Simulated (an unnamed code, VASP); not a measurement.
**Two plane-wave programs on CsMg3**

```xyz
4
Lattice="3.7526 0.0000 0.0000 0.0000 4.9008 0.0000 0.0000 0.0000 8.4345" Properties=species:S:1:pos:R:3 pbc="T T T"
Cs    1.8763    0.0000    1.1605
Mg    0.0000    0.0000    5.6021
Mg    0.0000    2.4504    3.7886
Mg    1.8763    2.4504    6.3178
```

Alike in both runs: task single point; functional LDA; k mesh 4 × 4 × 2; occupations gaussian, width 0.28 eV; no spin polarisation.

|  | VASP | unnamed code |
| --- | --- | --- |
| version | VASP 6.6.1 | unnamed code |
| potentials or method | VASP PAW LDA potentials, release 64 (Cs_sv, Mg) | scalar-relativistic, plane waves, PAW |
| plane-wave cutoff (eV) | 520 | 420 |
| valence electrons in the cell | 15 | 39 |

VASP gave:

```
gap on the k mesh at the Fermi level (eV)       : none
pressure (GPa)                                  : -1.4
largest component of the traceless stress (GPa) : 1.17
rms of the force components (eV/Å)              : 0.073
```

**Question.** Estimate the unnamed code's values.

**Answer.** gap on the k mesh at the Fermi level (eV): none; pressure (GPa): -1.3; largest component of the traceless stress (GPa): 1.18; rms of the force components (eV/Å): 0.074.

Atom by atom the forces differ by 0.001 eV/Å (rms over components). A gap of «none» marks a metal or a gap that the smearing closes. The two sets of potentials don't hold the same shells in valence.

Caveats: the k mesh is coarse (spacing up to 0.42 Å⁻¹), so the values aren't converged. Spin-orbit coupling is left out, which matters for the levels of Cs.

How long it took:

- unnamed code: 9.1 s of wall time on 1 thread (processor not recorded), started by `dft run input.yaml --threads 1 --pin off --max-ram 1331MiB --backend cpu --events-out ev --progress --plain --runs-dir out`.

Each run was timed once on a shared host, so it is rough. A run may also have computed things that aren't shown. The unnamed code was a development build. These times show the scale of the cost.
